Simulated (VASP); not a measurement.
# TaCo (Pm-3m) in VASP: single point with r2SCAN

Aim: the single point of TaCo with r2SCAN.

Program: VASP 6.6.1. These are calculated values, not measurements. Logs are shortened: lines on timing, memory, paths and dates and some standing lists are left out, and cuts for length are marked.

## 1. The cell of the first run

It takes space group Pm-3m (No. 221, cubic). The conventional cell has a = 3.068 Å, b = 3.068 Å, c = 3.068 Å, α = 90.00°, β = 90.00°, γ = 90.00°. Within 3.5 Å of Ta (site symmetry m-3m) lie 8 Co at 2.66 Å and 6 Ta at 3.07 Å. Within 3.5 Å of Co (site symmetry m-3m) lie 8 Ta at 2.66 Å and 6 Co at 3.07 Å.

## 2. Single point, r2SCAN, collinear spin, ferromagnetic start

File POSCAR:

```
TaCo
1.0
    3.0683990000      0.0000000000      0.0000000000
    0.0000000000      3.0683990000      0.0000000000
    0.0000000000      0.0000000000      3.0683990000
Ta Co
1 1
Direct
    0.0000000000      0.0000000000      0.0000000000
    0.5000000000      0.5000000000      0.5000000000
```

File INCAR.step1:

```
SYSTEM = TaCo
  PREC = Accurate
  ENCUT = 520
  ISMEAR = -1
  SIGMA = 0.15
  LREAL = .False.
  LASPH = .True.
  NELM = 150
  ISPIN = 2
  MAGMOM = 0 3.2
  LMAXMIX = 4
  NBANDS = 21
  GGA = PE
  ALGO = Normal
  EDIFF = 1E-4
  LWAVE = .True.
  LCHARG = .False.
```

File INCAR.step2:

```
SYSTEM = TaCo
  PREC = Accurate
  ENCUT = 520
  EDIFF = 1E-7
  ISMEAR = -1
  SIGMA = 0.15
  LREAL = .False.
  LASPH = .True.
  NELM = 150
  ALGO = Normal
  ISIF = 2
  LWAVE = .False.
  LCHARG = .False.
  ISPIN = 2
  MAGMOM = 0 3.2
  LORBIT = 11
  LMAXMIX = 4
  METAGGA = R2SCAN
  LMIXTAU = .True.
  NBANDS = 21
  ISTART = 1
```

File KPOINTS:

```
Automatic mesh
0
Gamma
  6 6 6
  0 0 0
```

Potentials or basis: VASP PAW PBE potentials, release 64 (Ta_pv, Co).

On the command line:

```sh
> cat potpaw_PBE.64/Ta_pv/POTCAR potpaw_PBE.64/Co/POTCAR > POTCAR
> cp INCAR.step1 INCAR
> mpirun -np 1 vasp_std > vasp.out
> cp INCAR.step2 INCAR
> mpirun -np 1 vasp_std > vasp.out
```

OUTCAR:

```text
SYSTEM = TaCo
   PREC = Accurate
   ENCUT = 520
   EDIFF = 1E-7
   ISMEAR = -1
   LREAL = .False.
   LASPH = .True.
   NELM = 150
   ISIF = 2
   ISPIN = 2
   LORBIT = 11
   METAGGA = R2SCAN
   ISTART = 1

 ion  position               nearest neighbor table
   1  0.000  0.000  0.000-   2 2.66   2 2.66   2 2.66   2 2.66   2 2.66   2 2.66   2 2.66   2 2.66

   2  0.500  0.500  0.500-   1 2.66   1 2.66   1 2.66   1 2.66   1 2.66   1 2.66   1 2.66   1 2.66

  LATTYP: Found a simple cubic cell.
 ALAT       =     3.0683990000

  Lattice vectors:

 A1 = (   3.0683990000,   0.0000000000,   0.0000000000)
 A2 = (   0.0000000000,   3.0683990000,   0.0000000000)
 A3 = (   0.0000000000,   0.0000000000,   3.0683990000)

Analysis of symmetry for initial positions (statically):
=====================================================================
 Subroutine PRICEL returns:
 Original cell was already a primitive cell.

 Routine SETGRP: Setting up the symmetry group for a
 simple cubic supercell.

 Subroutine GETGRP returns: Found 48 space group operations
 (whereof 48 operations were pure point group operations)
 out of a pool of 48 trial point group operations.

The static configuration has the point symmetry O_h .

Analysis of symmetry for dynamics (positions and initial velocities):
=====================================================================
 Subroutine PRICEL returns:
 Original cell was already a primitive cell.

 Routine SETGRP: Setting up the symmetry group for a
 simple cubic supercell.

 Subroutine GETGRP returns: Found 48 space group operations
 (whereof 48 operations were pure point group operations)
 out of a pool of 48 trial point group operations.

The dynamic configuration has the point symmetry O_h .

Analysis of structural, dynamic, and magnetic symmetry:
=====================================================================
 Subroutine PRICEL returns:
 Original cell was already a primitive cell.

 Routine SETGRP: Setting up the symmetry group for a
 simple cubic supercell.

 Subroutine GETGRP returns: Found 48 space group operations
 (whereof 48 operations were pure point group operations)
 out of a pool of 48 trial point group operations.

The overall configuration has the point symmetry O_h .

 Subroutine INISYM returns: Found 48 space group operations
 (whereof 48 operations are pure point group operations),
 and found     1 'primitive' translations

----------------------------------------------------------------------------------------

[... 109 lines left out ...]
  Fermi-wavevector in a.u.,A,eV,Ry     =   1.448237  2.736771 28.536732  2.097391
  Thomas-Fermi vector in A             =   2.566101
   LORBIT       =     11    0 simple, 1 ext, 2 COOP (PROOUT), +10 PAW based schemes
   METAGGA = R2SCAN    functional components
   LHFCALC =     F    Hartree Fock is set to
   AEXX    =    0.0000 exact exchange contribution
   IVDW    =     0    specifies the selected vdW correction
   LEPSILON=     F    determine dielectric tensor
   LRPA    =     F    only Hartree local field effects (RPA)
 spin polarized calculation
  energy-cutoff  :      520.00
  volume of cell :       28.89
 maximum number of plane-waves:       804
 NGX is ok and might be reduce to    24
   NGX = 11   NGY = 11   NGZ = 11

 number of electron      20.0000013 magnetization       1.8680670

 Free energy of the ion-electron system (eV)
  ---------------------------------------------------
  ext. energy  EPLUGINS =         0.00000000
  ---------------------------------------------------
  free energy    TOTEN  =       -62.26628492 eV

  energy without entropy =      -62.21479072  energy(sigma->0) =      -62.24053782

 E-fermi :   7.7899     XC(G=0): -14.1033

 val. band max:        7.7619217993   @ k =   0.3333   0.3333   0.0000
 cond. band min:       8.0225044289   @ k =   0.5000   0.5000   0.0000
 fundamental gap:      0.2605826296
 Fermi energy:         7.7898778899

 spin component 1

 k-point     1 :       0.0000    0.0000    0.0000
  band No.  band energies     occupation
      1     -27.8241      1.00000
      2     -27.8241      1.00000
      3     -27.8241      1.00000
      4      -1.6201      1.00000
      5       2.1092      1.00000
      6       2.1093      1.00000
[... 469 lines left out ...]
     20      21.8645      0.00000
     21      21.8645      0.00000
 Fermi energy:         7.7898778899

 spin component 2

 k-point     1 :       0.0000    0.0000    0.0000
  band No.  band energies     occupation
      1     -27.6481      1.00000
      2     -27.6481      1.00000
      3     -27.6481      1.00000
      4      -1.6546      1.00000
      5       3.7134      1.00000
      6       3.7138      1.00000
[... 469 lines left out ...]
     20      22.0746      0.00000
     21      22.0746      0.00000

------------------------ aborting loop because EDIFF is reached ----------------------------------------

  FORCE on cell =-STRESS in cart. coord.  units (eV):
  Direction    XX          YY          ZZ          XY          YZ          ZX
  --------------------------------------------------------------------------------------
  -------------------------------------------------------------------------------------
  Total        0.1005872      0.1005872      0.1005872      0.0000000      0.0000000      0.0000000
  in kB        5.5785067      5.5785067      5.5785067      0.0000000      0.0000000      0.0000000
  external PRESSURE =       5.5785067 kB  Pullay stress =       0.0000000 kB

 VOLUME and BASIS-vectors are now :
 -----------------------------------------------------------------------------
  energy-cutoff  :      520.00
  volume of cell :       28.89
      direct lattice vectors                 reciprocal lattice vectors
     3.068399000  0.000000000  0.000000000     0.325902857  0.000000000  0.000000000
     0.000000000  3.068399000  0.000000000     0.000000000  0.325902857  0.000000000
     0.000000000  0.000000000  3.068399000     0.000000000  0.000000000  0.325902857

 POSITION                                       TOTAL-FORCE (eV/Angst)
 -----------------------------------------------------------------------------------
      0.00000      0.00000      0.00000         0.000000      0.000000      0.000000
      1.53420      1.53420      1.53420         0.000000      0.000000      0.000000
 -----------------------------------------------------------------------------------
    total drift:                                0.000000      0.000000     -0.000000

  FREE ENERGIE OF THE ION-ELECTRON SYSTEM (eV)
  ---------------------------------------------------
  free  energy   TOTEN  =       -62.2662849188 eV

  energy  without entropy=      -62.2147907230  energy(sigma->0) =      -62.24053782

 total charge

# of ion       s       p       d       tot
------------------------------------------
    1        0.378   6.214   2.265   8.858
    2        0.546   0.569   7.226   8.341
--------------------------------------------------
tot          0.925   6.784   9.491  17.199

 magnetization (x)

# of ion       s       p       d       tot
------------------------------------------
    1       -0.000  -0.010   0.221   0.211
    2        0.042   0.011   1.612   1.665
--------------------------------------------------
tot          0.041   0.001   1.833   1.876
```

OSZICAR.step1:

```text
N       E                     dE             d eps       ncg     rms          rms(c)
DAV:   1     0.134854295246E+03    0.13485E+03   -0.94070E+03  1688   0.107E+03
DAV:   2    -0.151747984896E+02   -0.15003E+03   -0.14189E+03  1743   0.283E+02
DAV:   3    -0.207415890132E+02   -0.55668E+01   -0.54452E+01  1956   0.580E+01
DAV:   4    -0.208008688035E+02   -0.59280E-01   -0.59229E-01  1909   0.565E+00
DAV:   5    -0.208023774459E+02   -0.15086E-02   -0.15086E-02  1918   0.947E-01    0.201E+01
DAV:   6    -0.286691190445E+02   -0.78667E+01   -0.36689E+01  1885   0.858E+01    0.292E+01
DAV:   7    -0.193544782937E+02    0.93146E+01   -0.10989E+01  1922   0.517E+01    0.623E+00
DAV:   8    -0.193348159228E+02    0.19662E-01   -0.14300E+00  2482   0.119E+01    0.485E+00
DAV:   9    -0.191657589656E+02    0.16906E+00   -0.55844E-01  2070   0.882E+00    0.878E-01
DAV:  10    -0.191653700064E+02    0.38896E-03   -0.15862E-02  2063   0.121E+00    0.575E-01
DAV:  11    -0.191680487840E+02   -0.26788E-02   -0.24915E-03  2367   0.621E-01    0.433E-01
DAV:  12    -0.191683327441E+02   -0.28396E-03   -0.24728E-03  2165   0.623E-01    0.209E-01
DAV:  13    -0.191682320611E+02    0.10068E-03   -0.64430E-04  1946   0.261E-01    0.855E-02
DAV:  14    -0.191682036996E+02    0.28361E-04   -0.14397E-04   927   0.143E-01
   1 F= -.19168204E+02 E0= -.19089881E+02  d E =-.156645E+00  mag=     1.4468
```

Wall time 43 s (1 thread of Intel Xeon 6975P-C (Granite Rapids), shared host); peak memory 0.16 GiB.

Results:

```
Free energy                                           : -62.2663 eV
Pressure                                              : 0.6 GPa
Net moment                                            : 1.87 μB per cell
Site moments                                          : Ta +0.21; Co +1.67 μB
Valence electrons inside the program's atomic spheres : Ta 8.86; Co 8.34
```

Caveat: the PAW data sets were made with another functional, which shifts forces and pressure a little; spin-orbit coupling is left out, which moves the levels of the heavy elements.
